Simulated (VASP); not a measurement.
# SrMg (P-6m2) in VASP: a series of runs

The runs below take SrMg through single point, relaxation of cell and atoms, with PBEsol.

Program: VASP 6.6.1. These are calculated values, not measurements. Logs are shortened: lines on timing, memory, paths and dates and some standing lists are left out, and cuts for length are marked.

### 1 The cell of the first run

Symmetry: P-6m2, No. 187, hexagonal system. Conventional cell: a = 3.952 Å, b = 3.952 Å, c = 5.594 Å, α = 90.00°, β = 90.00°, γ = 120.00°. Within 4.7 Å of Sr (site symmetry -6m2) lie 6 Mg at 3.61 Å and 6 Sr at 3.95 Å. Within 4.7 Å of Mg (site symmetry -6m2) lie 6 Sr at 3.61 Å and 6 Mg at 3.95 Å.

### 2 Single point, PBEsol

Contents of INCAR:

```
SYSTEM = SrMg
PREC = Accurate
ENCUT = 520
EDIFF = 1E-7
ISMEAR = -1
SIGMA = 0.02
LREAL = .False.
LASPH = .True.
NELM = 60
ALGO = Normal
ISIF = 2
LWAVE = .False.
LCHARG = .True.
GGA = PS
LELF = .True.
LVHAR = .True.
NBANDS = 13
```

Contents of KPOINTS:

```
regular mesh
0
Gamma
  13 13 9
  0 0 0
```

Contents of POSCAR:

```
SrMg
1.0
    3.9521161964      0.0000000000      0.0000000000
   -1.9760580982      3.4226330248      0.0000000000
    0.0000000000      0.0000000000      5.5935653782
Sr Mg
1 1
Direct
    0.0000000000      0.0000000000      0.0000000000
    0.6666666667      0.3333333333      0.5000000000
```

Potentials or basis: VASP PAW PBE potentials, release 64 (Sr_sv, Mg).

Launch:

```
$ cat potpaw_PBE.64/Sr_sv/POTCAR potpaw_PBE.64/Mg/POTCAR > POTCAR
$ mpirun -np 1 vasp_std > vasp.out
```

OUTCAR:

```text
SYSTEM = SrMg
   PREC = Accurate
   ENCUT = 520
   EDIFF = 1E-7
   ISMEAR = -1
   LREAL = .False.
   LASPH = .True.
   NELM = 60
   ISIF = 2
   GGA = PS

 ion  position               nearest neighbor table
   1  0.000  0.000  0.000-   2 3.61   2 3.61   2 3.61   2 3.61   2 3.61   2 3.61
   2  0.667  0.333  0.500-   1 3.61   1 3.61   1 3.61   1 3.61   1 3.61   1 3.61

  LATTYP: Found a hexagonal cell.
 ALAT       =     3.9521161964
 C/A-ratio  =     1.4153342413

  Lattice vectors:

 A1 = (   3.9521161964,   0.0000000000,   0.0000000000)
 A2 = (  -1.9760580982,   3.4226330248,   0.0000000000)
 A3 = (   0.0000000000,   0.0000000000,   5.5935653782)

Analysis of symmetry for initial positions (statically):
=====================================================================
 Subroutine PRICEL returns:
 Original cell was already a primitive cell.

 Routine SETGRP: Setting up the symmetry group for a
 hexagonal supercell.

 Subroutine GETGRP returns: Found 12 space group operations
 (whereof 12 operations were pure point group operations)
 out of a pool of 24 trial point group operations.

The static configuration has the point symmetry D_3h.

Analysis of symmetry for dynamics (positions and initial velocities):
=====================================================================
 Subroutine PRICEL returns:
 Original cell was already a primitive cell.

 Routine SETGRP: Setting up the symmetry group for a
 hexagonal supercell.

 Subroutine GETGRP returns: Found 12 space group operations
 (whereof 12 operations were pure point group operations)
 out of a pool of 24 trial point group operations.

The dynamic configuration has the point symmetry D_3h.

 Subroutine INISYM returns: Found 12 space group operations
 (whereof 12 operations are pure point group operations),
 and found     1 'primitive' translations

----------------------------------------------------------------------------------------

                                     Primitive cell

  volume of cell :      75.6622

  direct lattice vectors                    reciprocal lattice vectors
     3.952116196  0.000000000  0.000000000     0.253028998  0.146086360  0.000000000
    -1.976058098  3.422633025  0.000000000     0.000000000  0.292172720  0.000000000
     0.000000000  0.000000000  5.593565378     0.000000000  0.000000000  0.178776850

  length of vectors
     3.952116196  3.952116196  5.593565378     0.292172720  0.292172720  0.178776850

  position of ions in fractional coordinates (direct lattice)
     0.000000000  0.000000000  0.000000000
     0.666666667  0.333333333  0.500000000

  ion indices of the primitive-cell ions
   primitive index   ion index
                 1           1
                 2           2

----------------------------------------------------------------------------------------

 KPOINTS: regular mesh

Automatic generation of k-mesh.
 Grid dimensions read from file:
 generate k-points for:   13   13    9

 Generating k-lattice:

  Cartesian coordinates                     Fractional coordinates (reciprocal lattice)
     0.019463769  0.011237412  0.000000000     0.076923077  0.000000000  0.000000000
     0.000000000  0.022474825  0.000000000     0.000000000  0.076923077  0.000000000
     0.000000000  0.000000000  0.019864094     0.000000000  0.000000000  0.111111111

  Length of vectors
     0.022474825  0.022474825  0.019864094

  Shift w.r.t. Gamma in fractional coordinates (k-lattice)
     0.000000000  0.000000000  0.000000000

 Subroutine IBZKPT returns following result:
 ===========================================

 Found    105 irreducible k-points:

 Following reciprocal coordinates:
            Coordinates               Weight
  0.000000  0.000000  0.000000      1.000000
  0.076923 -0.000000  0.000000      6.000000
  0.153846 -0.000000  0.000000      6.000000
  0.230769 -0.000000  0.000000      6.000000
  0.307692 -0.000000  0.000000      6.000000
  0.384615 -0.000000  0.000000      6.000000
[... 16 lines left out ...]
  0.076923 -0.000000  0.111111     12.000000
  0.153846 -0.000000  0.111111     12.000000
 [... further k-points ...]
   k-points           NKPTS =    105   k-points in BZ     NKDIM =    105   number of bands    NBANDS=     13
   number of dos      NEDOS =    301   number of ions     NIONS =      2
   total plane-waves  NPLWV =  37800
   dimension x,y,z NGX =    30 NGY =   30 NGZ =   42
   dimension x,y,z NGXF=    60 NGYF=   60 NGZF=   84
   ions per type =               1   1
   NGX,Y,Z   is equivalent  to a cutoff of  12.62, 12.62, 12.48 a.u.
   NGXF,Y,Z  is equivalent  to a cutoff of  25.24, 25.24, 24.97 a.u.
 SYSTEM =  SrMg
   PREC   = accura    normal or accurate (medium, high low for compatibility)
   ISTART =      0    job   : 0-new  1-cont  2-samecut
   ICHARG =      2    charge: 1-file 2-atom 10-const
   ISPIN  =      1    spin polarized calculation?
   LNONCOLLINEAR =      F non collinear calculations
   LSORBIT =      F    spin-orbit coupling
   LASPH  =      T    aspherical Exc in radial PAW
   ENCUT  =  520.0 eV  38.22 Ry    6.18 a.u.   7.35  7.35 10.40*2*pi/ulx,y,z
   NELM   =     60;   NELMIN=  2; NELMDL= -5     # of ELM steps
   EDIFF  = 0.1E-06   stopping-criterion for ELM
   LREAL  =      F    real-space projection
   EDIFFG = 0.1E-05   stopping-criterion for IOM
   NSW    =      0    number of steps for IOM
   IBRION =     -1    ionic relax: 0-MD 1-quasi-New 2-CG
   NFREE  =      0    steps in history (QN), initial steepest desc. (CG)
   ISIF   =      2    stress and relaxation
   ISYM   =      2    0-nonsym 1-usesym 2-fastsym
   POTIM  = 0.5000    time-step for ionic-motion
   TEBEG  =    0.0;   TEEND  =   0.0 temperature during run
   PSTRESS=    0.0 pullay stress
   NELECT =      12.0000    total number of electrons
   NUPDOWN=      -1.0000    fix difference up-down
   EMIN   =  10.00;   EMAX   =-10.00  energy-range for DOS
   EFERMI =   0.00;   METHOD = LEGACY
   ISMEAR =    -1;   SIGMA  =   0.02  broadening in eV -4-tet -1-fermi 0-gaus
   EFERMI_NEDOS =   21; number of points for ismear=-14 and -15
   IALGO  =     38    algorithm
   IMIX   =      4    mixing-type and parameters
     AMIX     =   0.40;   BMIX     =  1.00
     AMIX_MAG =   1.60;   BMIX_MAG =  1.00
  volume/ion in A,a.u.               =      37.83       255.30
  Fermi-wavevector in a.u.,A,eV,Ry     =   0.886154  1.674587 10.684222  0.785268
  Thomas-Fermi vector in A             =   2.007282
   LORBIT       =      0    0 simple, 1 ext, 2 COOP (PROOUT), +10 PAW based schemes
   GGA     = PS    functional components
   LHFCALC =     F    Hartree Fock is set to
   AEXX    =    0.0000 exact exchange contribution
   IVDW    =     0    specifies the selected vdW correction
   LEPSILON=     F    determine dielectric tensor
   LRPA    =     F    only Hartree local field effects (RPA)
 non-spin polarized calculation
  energy-cutoff  :      520.00
  volume of cell :       75.66
 maximum number of plane-waves:      2103
 NGX is ok and might be reduce to    30
   NGX = 15   NGY = 15   NGZ = 21

 number of electron      12.0000000 magnetization

 Free energy of the ion-electron system (eV)
  ---------------------------------------------------
  ext. energy  EPLUGINS =         0.00000000
  ---------------------------------------------------
  free energy    TOTEN  =        -3.32393481 eV

  energy without entropy =       -3.32262652  energy(sigma->0) =       -3.32328067

 E-fermi :   1.7973     XC(G=0):  -7.9001

 val. band max:        1.7894527398   @ k =   0.2308   0.1538   0.1111
 cond. band min:       1.8104260749   @ k =   0.3077   0.3077   0.2222
 fundamental gap:      0.0209733351
 Fermi energy:         1.7973107980

 k-point     1 :       0.0000    0.0000    0.0000
  band No.  band energies     occupation
      1     -34.2660      2.00000
      2     -16.3180      2.00000
      3     -16.1458      2.00000
      4     -16.1458      2.00000
      5      -3.0417      2.00000
      6       1.1811      2.00000
      7       2.1238      0.00000
      8       4.4646      0.00000
      9       4.4646      0.00000
     10       6.3159      0.00000
     11       6.3159      0.00000
     12       7.6864      0.00000
     13       9.0315      0.00000

 k-point     2 :       0.0769   -0.0000    0.0000
  band No.  band energies     occupation
      1     -34.2644      2.00000
      2     -16.3150      2.00000
      3     -16.1659      2.00000
      4     -16.1504      2.00000
      5      -2.9540      2.00000
      6       1.2818      2.00000
      7       2.1139      0.00000
      8       4.2346      0.00000
      9       4.5581      0.00000
     10       6.2500      0.00000
     11       6.3044      0.00000
     12       7.4897      0.00000
     13       8.6898      0.00000

 k-point     3 :       0.1538   -0.0000    0.0000
  band No.  band energies     occupation
      1     -34.2601      2.00000
      2     -16.3065      2.00000
      3     -16.2211      2.00000
      4     -16.1629      2.00000
      5      -2.6958      2.00000
      6       1.5674      1.99998
      7       2.0889      0.00000
      8       3.6982      0.00000
      9       4.8292      0.00000
     10       6.0795      0.00000
     11       6.2517      0.00000
     12       6.7298      0.00000
     13       8.2803      0.00000
[... 305 lines left out ...]
 k-point    23 :       0.0769   -0.0000    0.1111
  band No.  band energies     occupation
      1     -34.2644      2.00000
      2     -16.3161      2.00000
      3     -16.1659      2.00000
      4     -16.1503      2.00000
      5      -2.8832      2.00000
      6       0.8647      2.00000
      7       2.4809      0.00000
      8       4.2492      0.00000
      9       4.5704      0.00000
     10       6.1761      0.00000
     11       6.2046      0.00000
     12       7.6053      0.00000
     13       8.7476      0.00000

 k-point    24 :       0.1538   -0.0000    0.1111
  band No.  band energies     occupation
      1     -34.2601      2.00000
      2     -16.3076      2.00000
      3     -16.2210      2.00000
      4     -16.1628      2.00000
      5      -2.6278      2.00000
      6       1.0934      2.00000
      7       2.5106      0.00000
      8       3.7198      0.00000
      9       4.8424      0.00000
     10       5.9893      0.00000
     11       6.0559      0.00000
     12       6.9020      0.00000
     13       8.3990      0.00000

 [... further k-points ...]

------------------------ aborting loop because EDIFF is reached ----------------------------------------

  FORCE on cell =-STRESS in cart. coord.  units (eV):
  Direction    XX          YY          ZZ          XY          YZ          ZX
  --------------------------------------------------------------------------------------
  -------------------------------------------------------------------------------------
  Total        0.0045172      0.0045172      0.0075007     -0.0000000      0.0000000      0.0000000
  in kB        0.0956531      0.0956531      0.1588296     -0.0000000      0.0000000      0.0000000
  external PRESSURE =       0.1167120 kB  Pullay stress =       0.0000000 kB

 VOLUME and BASIS-vectors are now :
 -----------------------------------------------------------------------------
  energy-cutoff  :      520.00
  volume of cell :       75.66
      direct lattice vectors                 reciprocal lattice vectors
     3.952116196  0.000000000  0.000000000     0.253028998  0.146086360  0.000000000
    -1.976058098  3.422633025  0.000000000     0.000000000  0.292172720  0.000000000
     0.000000000  0.000000000  5.593565378     0.000000000  0.000000000  0.178776850

 POSITION                                       TOTAL-FORCE (eV/Angst)
 -----------------------------------------------------------------------------------
      0.00000      0.00000      0.00000         0.000000      0.000000      0.000000
      1.97606      1.14088      2.79678        -0.000000      0.000000      0.000000
 -----------------------------------------------------------------------------------
    total drift:                                0.000000     -0.000000     -0.000000

  FREE ENERGIE OF THE ION-ELECTRON SYSTEM (eV)
  ---------------------------------------------------
  free  energy   TOTEN  =        -3.3239348113 eV

  energy  without entropy=       -3.3226265218  energy(sigma->0) =       -3.32328067
```

Wall time 72 s (1 thread of Intel Xeon Platinum 8259CL at 2.50GHz (Skylake/Cascade Lake), shared host); peak memory 0.27 GiB.

What came out:

```yaml
Free_energy: -3.3239 eV
Pressure: 0.0 GPa
Band_gap_on_the_k_mesh: zero (bands 6 and 7 overlap by 0.56 eV)
```

Levels at points of the mesh, in eV from the Fermi level:
```tsv
k point	band 4	band 5	band 6	band 7	band 8	band 9
(0.00, 0.00, 0.00)	-17.94	-4.84	-0.62	0.33	2.67	2.67
```

Caveat: the PAW data sets were made with another functional, which shifts forces and pressure a little.

### 3 Relaxation of cell and atoms, PBEsol

This run uses another cell than the first one, of 39.73 Å³/atom.

Contents of INCAR:

```
SYSTEM = SrMg
ALGO     = Normal         ! electronic algorithm
EDIFF    = 1E-6           ! SCF threshold, eV
EDIFFG   = -0.03          ! ionic threshold
ENCUT    = 600            ! plane-wave cutoff, eV
GGA      = PS             ! functional
IBRION   = 2              ! ionic algorithm
ISIF     = 3              ! what is computed and relaxed
ISMEAR   = -1             ! smearing method
LASPH    = .TRUE.         ! aspherical terms in the spheres
LCHARG   = .FALSE.        ! write CHGCAR
LREAL    = .FALSE.        ! projectors in reciprocal space
LWAVE    = .FALSE.        ! write WAVECAR
NELM     = 80             ! most SCF steps
NSW      = 60             ! ionic steps
PREC     = Accurate       ! precision mode
SIGMA    = 0.02           ! smearing width, eV
```

Contents of KPOINTS:

```
k-points
0
G
  13 13 9
  0 0 0
```

Contents of POSCAR:

```
SrMg
1.0
    4.0516740000      0.0000000000      0.0000000000
   -2.0258370000      3.5088530000      0.0000000000
    0.0000000000      0.0000000000      5.5893800000
Sr Mg
1 1
Direct
    0.0000000000      0.0000000000      0.0000000000
    0.6666666667      0.3333333333      0.5000000000
```

Potentials or basis: VASP PAW PBE potentials, release 64 (Sr_sv, Mg).

Launch:

```
$ cat potpaw_PBE.64/Sr_sv/POTCAR potpaw_PBE.64/Mg/POTCAR > POTCAR
$ mpirun -np 1 vasp_std > vasp.out
```

OUTCAR:

```text
SYSTEM = SrMg
   EDIFF = 1E-6
   EDIFFG = -0.03
   ENCUT = 600
   GGA = PS
   IBRION = 2
   ISIF = 3
   ISMEAR = -1
   LASPH = .TRUE.
   LREAL = .FALSE.
   NELM = 80
   NSW = 60
   PREC = Accurate

 ion  position               nearest neighbor table
   1  0.000  0.000  0.000-   2 3.64   2 3.64   2 3.64   2 3.64   2 3.64   2 3.64
   2  0.667  0.333  0.500-   1 3.64   1 3.64   1 3.64   1 3.64   1 3.64   1 3.64

  LATTYP: Found a hexagonal cell.
 ALAT       =     4.0516740000
 C/A-ratio  =     1.3795236241

  Lattice vectors:

 A1 = (   4.0516740000,   0.0000000000,   0.0000000000)
 A2 = (  -2.0258370000,   3.5088530000,   0.0000000000)
 A3 = (   0.0000000000,   0.0000000000,   5.5893800000)

Analysis of symmetry for initial positions (statically):
=====================================================================
[... 372 lines left out ...]
      2     -16.3236      2.00000
      3     -16.1522      2.00000
      4     -16.1522      2.00000
      5      -3.0432      2.00000
      6       1.1812      2.00000
      7       2.1236      0.00000
      8       4.4581      0.00000
      9       4.4581      0.00000
     10       6.3068      0.00000
[... 287 lines left out ...]
 k-point    24 :       0.1538   -0.0000    0.1111
  band No.  band energies     occupation
      1     -34.2659      2.00000
      2     -16.3132      2.00000
      3     -16.2270      2.00000
      4     -16.1692      2.00000
      5      -2.6296      2.00000
      6       1.0925      2.00000
      7       2.5101      0.00000
      8       3.7139      0.00000
      9       4.8349      0.00000
     10       5.9804      0.00000

 [... further k-points ...]

------------------------ aborting loop because EDIFF is reached ----------------------------------------

  FORCE on cell =-STRESS in cart. coord.  units (eV):
  Direction    XX          YY          ZZ          XY          YZ          ZX
  --------------------------------------------------------------------------------------
  -------------------------------------------------------------------------------------
  Total       -0.0029463     -0.0029463      0.0067202      0.0000000     -0.0000000     -0.0000000
  in kB       -0.0623298     -0.0623298      0.1421676      0.0000000     -0.0000000     -0.0000000
  external PRESSURE =       0.0058360 kB  Pullay stress =       0.0000000 kB
[... 17 lines left out ...]
  FREE ENERGIE OF THE ION-ELECTRON SYSTEM (eV)
  ---------------------------------------------------
  free  energy   TOTEN  =        -3.3239040254 eV

  energy  without entropy=       -3.3225933732  energy(sigma->0) =       -3.32324870

 reached required accuracy - stopping structural energy minimisation
```

OSZICAR:

```text
N       E                     dE             d eps       ncg     rms          rms(c)
DAV:   1     0.503239008485E+02    0.50324E+02   -0.56123E+03  2100   0.111E+03
DAV:   2    -0.241384665130E+00   -0.50565E+02   -0.49457E+02  2326   0.181E+02
DAV:   3    -0.321618912063E+01   -0.29748E+01   -0.29359E+01  3148   0.371E+01
[... 46 lines left out ...]
DAV:   2    -0.332531825018E+01    0.55886E-02   -0.11261E-02  2334   0.557E-01    0.203E-01
DAV:   3    -0.332404133356E+01    0.12769E-02   -0.26259E-03  2632   0.319E-01    0.123E-01
DAV:   4    -0.332390071686E+01    0.14062E-03   -0.34131E-04  2520   0.141E-01    0.429E-02
DAV:   5    -0.332390302808E+01   -0.23112E-05   -0.27355E-05  3086   0.327E-02    0.165E-02
DAV:   6    -0.332390402542E+01   -0.99734E-06   -0.15219E-06  1702   0.988E-03
   6 F= -.33239040E+01 E0= -.33232487E+01  d E =-.127083E-02
```

CONTCAR:

```text
SrMg
   1.00000000000000
     3.9545178499731288    0.0000000000000000   -0.0000000000000000
    -1.9772589249865644    3.4247132782321246    0.0000000000000000
     0.0000000000000000    0.0000000000000000    5.5920533222229656
  Sr              Mg
     1     1
Direct
     0.0000000000000000    0.0000000000000000    0.0000000000000000
     0.6666666667000030    0.3333333332999970    0.5000000000000000

  0.00000000E+00  0.00000000E+00  0.00000000E+00
  0.00000000E+00  0.00000000E+00  0.00000000E+00
```

Wall time 3.3 min (1 thread of Intel Xeon Platinum 8259CL at 2.50GHz (Skylake/Cascade Lake), shared host); peak memory 0.32 GiB.

What came out:

| Property | Result |
| --- | --- |
| Free energy | -3.3239 eV |
| Relaxed volume | 37.87 Å³/atom |
| Relaxed cell | a = 3.955 Å, b = 3.955 Å, c = 5.592 Å, α = 90.00°, β = 90.00°, γ = 120.00° |
| Space group after relaxing (to 0.1 Å) | P-6m2 (No. 187) |
| Energy gained by relaxing | 4.9 meV/atom |
| Ionic steps | 6 |
| Pressure after relaxing | 0.0 GPa |
| Band gap on the k mesh | zero (bands 6 and 7 overlap by 0.56 eV) |

The path:
| step | energy change (eV) | largest force (eV/Å) | pressure (GPa) | volume (Å³) |
| --- | --- | --- | --- | --- |
| 1 | 0.0000 | 0.0000 | -0.71 | 79.46 |
| 2 | -0.0068 | 0.0000 | -0.30 | 77.46 |
| 3 | -0.0085 | 0.0000 | -0.03 | 76.17 |
| 4 | -0.0085 | 0.0000 | 0.03 | 75.89 |
| 5 | -0.0092 | 0.0000 | 0.02 | 75.84 |
| 6 | -0.0098 | 0.0000 | 0.00 | 75.73 |

Final structure:
```
Sr Mg
1.0
     3.95452    0.00000    0.00000
    -1.97726    3.42471    0.00000
     0.00000    0.00000    5.59205
Sr Mg
1 1
Direct
  0.00000 0.00000 0.00000
  0.66667 0.33333 0.50000
```

Caveat: the PAW data sets were made with another functional, which shifts forces and pressure a little.

The gap in the log of VASP goes by the Fermi energy; the results here count the filled bands.